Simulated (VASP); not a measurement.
Here is a VASP 6.6.1 calculation.

INCAR

```
ALGO = Normal ; EDIFF = 1E-6
EDIFFG = -0.04 ; ENCUT = 600
GGA = PE ; IBRION = 2
ISIF = 3 ; ISMEAR = 0
ISPIN = 2 ; LASPH = True
LCHARG = False ; LMAXMIX = 4
LORBIT = 11 ; LREAL = False
LWAVE = False ; MAGMOM = 3.36 0 0 0
NELM = 150 ; NSW = 60
PREC = Accurate ; SIGMA = 0.1
```

Contents of KPOINTS:

```
k-points
0
Gamma
  4 4 4
```

POSCAR

```
CrPd3
1.0
    3.8908850000      0.0000000000      0.0000000000
    0.0000000000      3.8908850000      0.0000000000
    0.0000000000      0.0000000000      3.8908850000
Cr Pd
1 3
Direct
    0.0000000000      0.0000000000      0.0000000000
    0.0000000000      0.5000000000      0.5000000000
    0.5000000000      0.0000000000      0.5000000000
    0.5000000000      0.5000000000      0.0000000000
```

Potentials or basis: VASP PAW PBE potentials, release 64 (Cr_pv, Pd).

Launch:

```bash
$ cat potpaw_PBE.64/Cr_pv/POTCAR potpaw_PBE.64/Pd/POTCAR > POTCAR
$ mpirun -np 1 vasp_std > vasp.out
```

**Question.** Estimate the relaxed volume.

**Answer.** 15.00 Å³/atom.

**Question.** What does it give for the net moment?

**Answer.** 3.19 μB per cell.

**Question.** What does it give for the site moments?

**Answer.** Cr +3.12; Pd -0.04 μB.

**Question.** Predict the relaxed cell.

**Answer.** a = 3.915 Å, b = 3.915 Å, c = 3.915 Å, α = 90.00°, β = 90.00°, γ = 90.00°.

Final structure:
```
Cr Pd
1.0
     3.91511    0.00000    0.00000
     0.00000    3.91511    0.00000
     0.00000    0.00000    3.91511
Cr Pd
1 3
Direct
  0.00000 0.00000 0.00000
  0.00000 0.50000 0.50000
  0.50000 0.00000 0.50000
  0.50000 0.50000 0.00000
```

Caveat: the k mesh is coarse (spacing up to 0.40 Å⁻¹), so the values aren't converged.

Cost: the PBE cell relaxation behind this (4 atoms in its input) needed 56 s (wall time) on one MPI rank of Intel Xeon 6975P-C (Granite Rapids). The host was shared with other jobs.
